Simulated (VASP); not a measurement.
# Si (I4/mmm) in VASP: further runs

The runs below take Si through single point, relaxation of cell and atoms, with HF, RPBE.

Everything below comes from runs of VASP 6.6.1. Logs are shortened: lines on timing, memory, paths and dates and some standing lists are left out, and cuts for length are marked.

## (1) The cell of the first run

The structure is tetragonal, space group I4/mmm (No. 139). The conventional cell has a = 3.254 Å, b = 3.254 Å, c = 2.641 Å, α = 90.00°, β = 90.00°, γ = 90.00°. Within 3.5 Å of Si (site symmetry 4/mmm) lie 14 Si at 2.64 to 3.25 Å.

## (2) Single point, HF

Contents of POSCAR:

```
Si
1.0
   -1.6269149300      1.6269149300      1.3203298500
    1.6269149300     -1.6269149300      1.3203298500
    1.6269149300      1.6269149300     -1.3203298500
Si
1
Direct
    0.0000000000      0.0000000000      0.0000000000
```

Contents of INCAR.step1:

```
SYSTEM = Si
ALGO = Normal
EDIFF = 1E-5
ENCUT = 520
GGA = PE
ISIF = 2
ISMEAR = -1
LASPH = .TRUE.
LREAL = .FALSE.
LWAVE = .TRUE.
NBANDS = 8
NELM = 100
PREC = Accurate
SIGMA = 0.05
```

Contents of INCAR.step2:

```
SYSTEM = Si
AEXX = 1.0
AGGAC = 0.0
ALDAC = 0.0
ALGO = Normal
EDIFF = 1E-6
ENCUT = 520
GGA = PE
ISIF = 2
ISMEAR = -1
ISTART = 1
LASPH = .TRUE.
LCHARG = .TRUE.
LELF = .TRUE.
LHFCALC = .TRUE.
LREAL = .FALSE.
LVHAR = .TRUE.
LWAVE = .FALSE.
NBANDS = 8
NELM = 100
PREC = Accurate
PRECFOCK = Normal
SIGMA = 0.05
```

Contents of KPOINTS:

```
k-points
0
G
  7 7 7
  0 0 0
```

Potentials or basis: VASP PAW PBE potentials, release 64 (Si).

Run with:

```bash
$ cat potpaw_PBE.64/Si/POTCAR > POTCAR
$ cp INCAR.step1 INCAR
$ mpirun -np 1 vasp_std > vasp.out
$ cp INCAR.step2 INCAR
$ mpirun -np 1 vasp_std > vasp.out
```

OUTCAR:

```text
SYSTEM = Si
   AEXX = 1.0
   EDIFF = 1E-6
   ENCUT = 520
   GGA = PE
   ISIF = 2
   ISMEAR = -1
   ISTART = 1
   LASPH = .TRUE.
   LHFCALC = .TRUE.
   LREAL = .FALSE.
   NELM = 100
   PREC = Accurate
   PRECFOCK = Normal

 ion  position               nearest neighbor table
   1  0.000  0.000  0.000-

  LATTYP: Found a body centered tetragonal cell.
 ALAT       =     3.2538298600
 C/A-ratio  =     0.8115543263

  Lattice vectors:

 A1 = (  -1.6269149300,   1.6269149300,   1.3203298500)
 A2 = (   1.6269149300,  -1.6269149300,   1.3203298500)
 A3 = (   1.6269149300,   1.6269149300,  -1.3203298500)

Analysis of symmetry for initial positions (statically):
=====================================================================
 Subroutine PRICEL returns:
 Original cell was already a primitive cell.

 Routine SETGRP: Setting up the symmetry group for a
 body centered tetragonal supercell.

 Subroutine GETGRP returns: Found 16 space group operations
 (whereof 16 operations were pure point group operations)
 out of a pool of 16 trial point group operations.

The static configuration has the point symmetry D_4h.

Analysis of symmetry for dynamics (positions and initial velocities):
=====================================================================
 Subroutine PRICEL returns:
 Original cell was already a primitive cell.

 Routine SETGRP: Setting up the symmetry group for a
 body centered tetragonal supercell.

 Subroutine GETGRP returns: Found 16 space group operations
 (whereof 16 operations were pure point group operations)
 out of a pool of 16 trial point group operations.

The dynamic configuration has the point symmetry D_4h.

 Subroutine INISYM returns: Found 16 space group operations
 (whereof 16 operations are pure point group operations),
 and found     1 'primitive' translations

----------------------------------------------------------------------------------------

                                     Primitive cell

  volume of cell :      13.9789

  direct lattice vectors                    reciprocal lattice vectors
    -1.626914930  1.626914930  1.320329850     0.000000000  0.307330144  0.378693249
     1.626914930 -1.626914930  1.320329850     0.307330144  0.000000000  0.378693249
     1.626914930  1.626914930 -1.320329850     0.307330144  0.307330144  0.000000000

  length of vectors
     2.652729781  2.652729781  2.652729781     0.487709334  0.487709334  0.434630458

  position of ions in fractional coordinates (direct lattice)
     0.000000000  0.000000000  0.000000000

  ion indices of the primitive-cell ions
   primitive index   ion index
                 1           1

----------------------------------------------------------------------------------------

 KPOINTS: k-points

Automatic generation of k-mesh.
 Grid dimensions read from file:
 generate k-points for:    7    7    7

 Generating k-lattice:

  Cartesian coordinates                     Fractional coordinates (reciprocal lattice)
     0.000000000  0.043904306  0.054099036     0.142857143 -0.000000000  0.000000000
     0.043904306  0.000000000  0.054099036    -0.000000000  0.142857143  0.000000000
     0.043904306  0.043904306  0.000000000     0.000000000  0.000000000  0.142857143

  Length of vectors
     0.069672762  0.069672762  0.062090065

  Shift w.r.t. Gamma in fractional coordinates (k-lattice)
     0.000000000  0.000000000  0.000000000

 Subroutine IBZKPT returns following result:
 ===========================================

 Found     40 irreducible k-points:

 Following reciprocal coordinates:
            Coordinates               Weight
  0.000000  0.000000  0.000000      1.000000
  0.142857  0.000000 -0.000000      8.000000
  0.285714  0.000000 -0.000000      8.000000
  0.428571 -0.000000  0.000000      8.000000
  0.142857  0.142857 -0.000000      8.000000
  0.285714  0.142857  0.000000     16.000000
[... 16 lines left out ...]
 -0.142857  0.285714  0.142857      8.000000
 -0.428571  0.428571  0.142857      8.000000
 [... further k-points ...]
   k-points           NKPTS =     40   k-points in BZ     NKDIM =    343   number of bands    NBANDS=      8
   number of dos      NEDOS =    301   number of ions     NIONS =      1
   total plane-waves  NPLWV =   8000
   dimension x,y,z NGX =    20 NGY =   20 NGZ =   20
   dimension x,y,z NGXF=    40 NGYF=   40 NGZF=   40
   ions per type =               1
   NGX,Y,Z   is equivalent  to a cutoff of  12.53, 12.53, 12.53 a.u.
   NGXF,Y,Z  is equivalent  to a cutoff of  25.07, 25.07, 25.07 a.u.
 SYSTEM =  Si
   PREC   = accura    normal or accurate (medium, high low for compatibility)
   ISTART =      1    job   : 0-new  1-cont  2-samecut
   ICHARG =      0    charge: 1-file 2-atom 10-const
   ISPIN  =      1    spin polarized calculation?
   LNONCOLLINEAR =      F non collinear calculations
   LSORBIT =      F    spin-orbit coupling
   LASPH  =      T    aspherical Exc in radial PAW
   ENCUT  =  520.0 eV  38.22 Ry    6.18 a.u.   4.93  4.93  4.93*2*pi/ulx,y,z
   NELM   =    100;   NELMIN=  2; NELMDL=  0     # of ELM steps
   EDIFF  = 0.1E-05   stopping-criterion for ELM
   LREAL  =      F    real-space projection
   EDIFFG = 0.1E-04   stopping-criterion for IOM
   NSW    =      0    number of steps for IOM
   IBRION =     -1    ionic relax: 0-MD 1-quasi-New 2-CG
   NFREE  =      0    steps in history (QN), initial steepest desc. (CG)
   ISIF   =      2    stress and relaxation
   ISYM   =      3    0-nonsym 1-usesym 2-fastsym
   POTIM  = 0.5000    time-step for ionic-motion
   TEBEG  =    0.0;   TEEND  =   0.0 temperature during run
   PSTRESS=    0.0 pullay stress
   NELECT =       4.0000    total number of electrons
   NUPDOWN=      -1.0000    fix difference up-down
   EMIN   =  10.00;   EMAX   =-10.00  energy-range for DOS
   EFERMI =   0.00;   METHOD = LEGACY
   ISMEAR =    -1;   SIGMA  =   0.05  broadening in eV -4-tet -1-fermi 0-gaus
   EFERMI_NEDOS =   21; number of points for ismear=-14 and -15
   IALGO  =     38    algorithm
   IMIX   =      1    mixing-type and parameters
     AMIX     =   0.40;   BMIX     =  1.00
     AMIX_MAG =   1.60;   BMIX_MAG =  1.00
  volume/ion in A,a.u.               =      13.98        94.33
  Fermi-wavevector in a.u.,A,eV,Ry     =   1.078791  2.038620 15.834335  1.163791
  Thomas-Fermi vector in A             =   2.214739
   LORBIT       =      0    0 simple, 1 ext, 2 COOP (PROOUT), +10 PAW based schemes
   GGA     = PE    functional components
   LHFCALC =     T    Hartree Fock is set to
   PRECFOCK=normal    Normal, Fast or Accurate (Low or Medium for compatibility)
   ENCUT4O =  -1.0   cutoff for four orbital integrals eV
   NKREDX  =     1    reduce k-point grid by
   NKREDY  =     1    reduce k-point grid by
   NKREDZ  =     1    reduce k-point grid by
   AEXX    =    1.0000 exact exchange contribution
   HFSCREEN=    0.0000 screening length (either q_TF or 0.3 A-1)
   HFSCREENC=   0.0000 screening length for correlation (either q_TF or 0.3 A-1)
   ENCUTFOCK=  -1.0 apply spherical cutoff to Coloumb kernel
   IVDW    =     0    specifies the selected vdW correction
   LEPSILON=     F    determine dielectric tensor
   LRPA    =     F    only Hartree local field effects (RPA)
 non-spin polarized calculation
  energy-cutoff  :      520.00
  volume of cell :       13.98
 maximum number of plane-waves:       386
  NGX = 16; NGY = 16; NGZ = 16

 number of electron       4.0000000 magnetization

 Free energy of the ion-electron system (eV)
  ---------------------------------------------------
  ext. energy  EPLUGINS =         0.00000000
  ---------------------------------------------------
  free energy    TOTEN  =        -7.74271767 eV

  energy without entropy =       -7.73952087  energy(sigma->0) =       -7.74111927

 E-fermi :  12.7325     XC(G=0):   0.0000

 val. band max:       11.1931552378   @ k =  -0.4286   0.4286   0.4286
 cond. band min:      12.7451073377   @ k =   0.2857   0.1429   0.1429
 fundamental gap:      1.5519520999
 Fermi energy:        12.7325416164

 k-point     1 :       0.0000    0.0000    0.0000
  band No.  band energies     occupation
      1     -12.0134      2.00000
      2      26.9489      0.00000
      3      27.9774      0.00000
      4      27.9774      0.00000
      5      31.1862      0.00000
      6      32.7531      0.00000
      7      33.9537      0.00000
      8      33.9537      0.00000

 k-point     2 :       0.1429    0.0000   -0.0000
  band No.  band energies     occupation
      1     -11.0129      2.00000
      2      23.8086      0.00000
      3      25.9886      0.00000
      4      26.1911      0.00000
      5      29.4824      0.00000
      6      32.0523      0.00000
      7      33.2008      0.00000
      8      35.1320      0.00000

 k-point     3 :       0.2857    0.0000   -0.0000
  band No.  band energies     occupation
      1      -7.9943      2.00000
      2      16.4090      0.00000
      3      21.6374      0.00000
      4      24.3066      0.00000
      5      25.6456      0.00000
      6      28.9584      0.00000
      7      36.1821      0.00000
      8      38.9526      0.00000

 k-point     4 :       0.4286   -0.0000    0.0000
  band No.  band energies     occupation
      1      -2.8950      2.00000
      2       4.5560      2.00000
      3      20.9426      0.00000
      4      23.0386      0.00000
      5      23.4936      0.00000
      6      26.8968      0.00000
      7      37.4109      0.00000
      8      40.9792      0.00000

 k-point     5 :       0.1429    0.1429   -0.0000
  band No.  band energies     occupation
      1      -8.7899      2.00000
      2      20.3405      0.00000
      3      21.7527      0.00000
      4      22.2215      0.00000
      5      29.2018      0.00000
      6      30.6272      0.00000
      7      32.9363      0.00000
      8      33.6673      0.00000

 k-point     6 :       0.2857    0.1429    0.0000
  band No.  band energies     occupation
      1      -4.5050      2.00000
      2       8.9891      2.00000
      3      17.2597      0.00000
      4      21.1138      0.00000
      5      27.5228      0.00000
      6      30.2949      0.00000
      7      33.3076      0.00000
      8      39.0371      0.00000

 k-point     7 :       0.4286    0.1429   -0.0000
  band No.  band energies     occupation
      1       0.3699      2.00000
      2       2.0492      2.00000
      3      15.0733      0.00000
      4      21.6222      0.00000
      5      26.1262      0.00000
      6      30.9742      0.00000
      7      35.3126      0.00000
      8      43.7806      0.00000
[... 133 lines left out ...]
 k-point    20 :       0.2857    0.2857    0.1429
  band No.  band energies     occupation
      1       3.1450      2.00000
      2       5.2929      2.00000
      3       5.7510      2.00000
      4      14.4881      0.00000
      5      35.0280      0.00000
      6      36.9367      0.00000
      7      39.8991      0.00000
      8      40.8035      0.00000

 k-point    21 :       0.4286    0.2857    0.1429
  band No.  band energies     occupation
      1      -2.3253      2.00000
      2       4.1524      2.00000
      3      15.8776      0.00000
      4      17.8114      0.00000
      5      34.7700      0.00000
      6      36.6199      0.00000
      7      38.4253      0.00000
      8      40.4279      0.00000

 k-point    22 :      -0.2857    0.2857    0.1429
  band No.  band energies     occupation
      1      -8.0532      2.00000
      2       9.6834      2.00000
      3      23.3615      0.00000
      4      25.3988      0.00000
      5      28.3100      0.00000
      6      34.0374      0.00000
      7      35.0168      0.00000
      8      37.8064      0.00000

 k-point    23 :      -0.1429    0.2857    0.1429
  band No.  band energies     occupation
      1      -7.8388      2.00000
      2      16.2721      0.00000
      3      19.3704      0.00000
      4      20.4282      0.00000
      5      32.1678      0.00000
      6      32.8019      0.00000
      7      34.4529      0.00000
      8      37.5439      0.00000

 k-point    24 :      -0.4286    0.4286    0.1429
  band No.  band energies     occupation
      1      -4.0946      2.00000
      2       1.9867      2.00000
      3      24.2164      0.00000
      4      26.1050      0.00000
      5      27.2028      0.00000
      6      31.0671      0.00000
      7      33.0246      0.00000
      8      37.3005      0.00000

 [... further k-points ...]

------------------------ aborting loop because EDIFF is reached ----------------------------------------

  FORCE on cell =-STRESS in cart. coord.  units (eV):
  Direction    XX          YY          ZZ          XY          YZ          ZX
  --------------------------------------------------------------------------------------
  -------------------------------------------------------------------------------------
  Total        0.9624413      0.9624413      0.6350939      0.0000000      0.0000000      0.0000000
  in kB      110.3094521    110.3094521     72.7907831      0.0000000      0.0000000      0.0000000
  external PRESSURE =      97.8032291 kB  Pullay stress =       0.0000000 kB

 VOLUME and BASIS-vectors are now :
 -----------------------------------------------------------------------------
  energy-cutoff  :      520.00
  volume of cell :       13.98
      direct lattice vectors                 reciprocal lattice vectors
    -1.626914930  1.626914930  1.320329850     0.000000000  0.307330144  0.378693249
     1.626914930 -1.626914930  1.320329850     0.307330144  0.000000000  0.378693249
     1.626914930  1.626914930 -1.320329850     0.307330144  0.307330144  0.000000000

 POSITION                                       TOTAL-FORCE (eV/Angst)
 -----------------------------------------------------------------------------------
      0.00000      0.00000      0.00000         0.000000      0.000000      0.000000
 -----------------------------------------------------------------------------------
    total drift:                                0.000000      0.000000      0.000000

  FREE ENERGIE OF THE ION-ELECTRON SYSTEM (eV)
  ---------------------------------------------------
  free  energy   TOTEN  =        -7.7427176713 eV

  energy  without entropy=       -7.7395208703  energy(sigma->0) =       -7.74111927
```

Run time: 1.9 min. Hardware: 1 thread of Intel Xeon 6975P-C (Granite Rapids), shared host; peak memory 0.13 GiB.

What came out:

```
Free energy            : -7.7427 eV
Pressure               : 9.8 GPa
Band gap on the k mesh : zero (band 2 reaches 26.95 eV, above the bottom of band 3 at 5.75 eV)
```

Levels at points of the mesh, in eV from the Fermi level:
```
           k point  band 1  band 2  band 3  band 4  band 5  band 6  band 7
(0.00, 0.00, 0.00)  -24.75   14.22   15.24   15.24   18.45   20.02   21.22
```

Caveat: the k points lie up to 0.44 Å⁻¹ apart; the PAW data sets were made with another functional, which shifts forces and pressure a little.

(Part 1 of 2 ends here.)
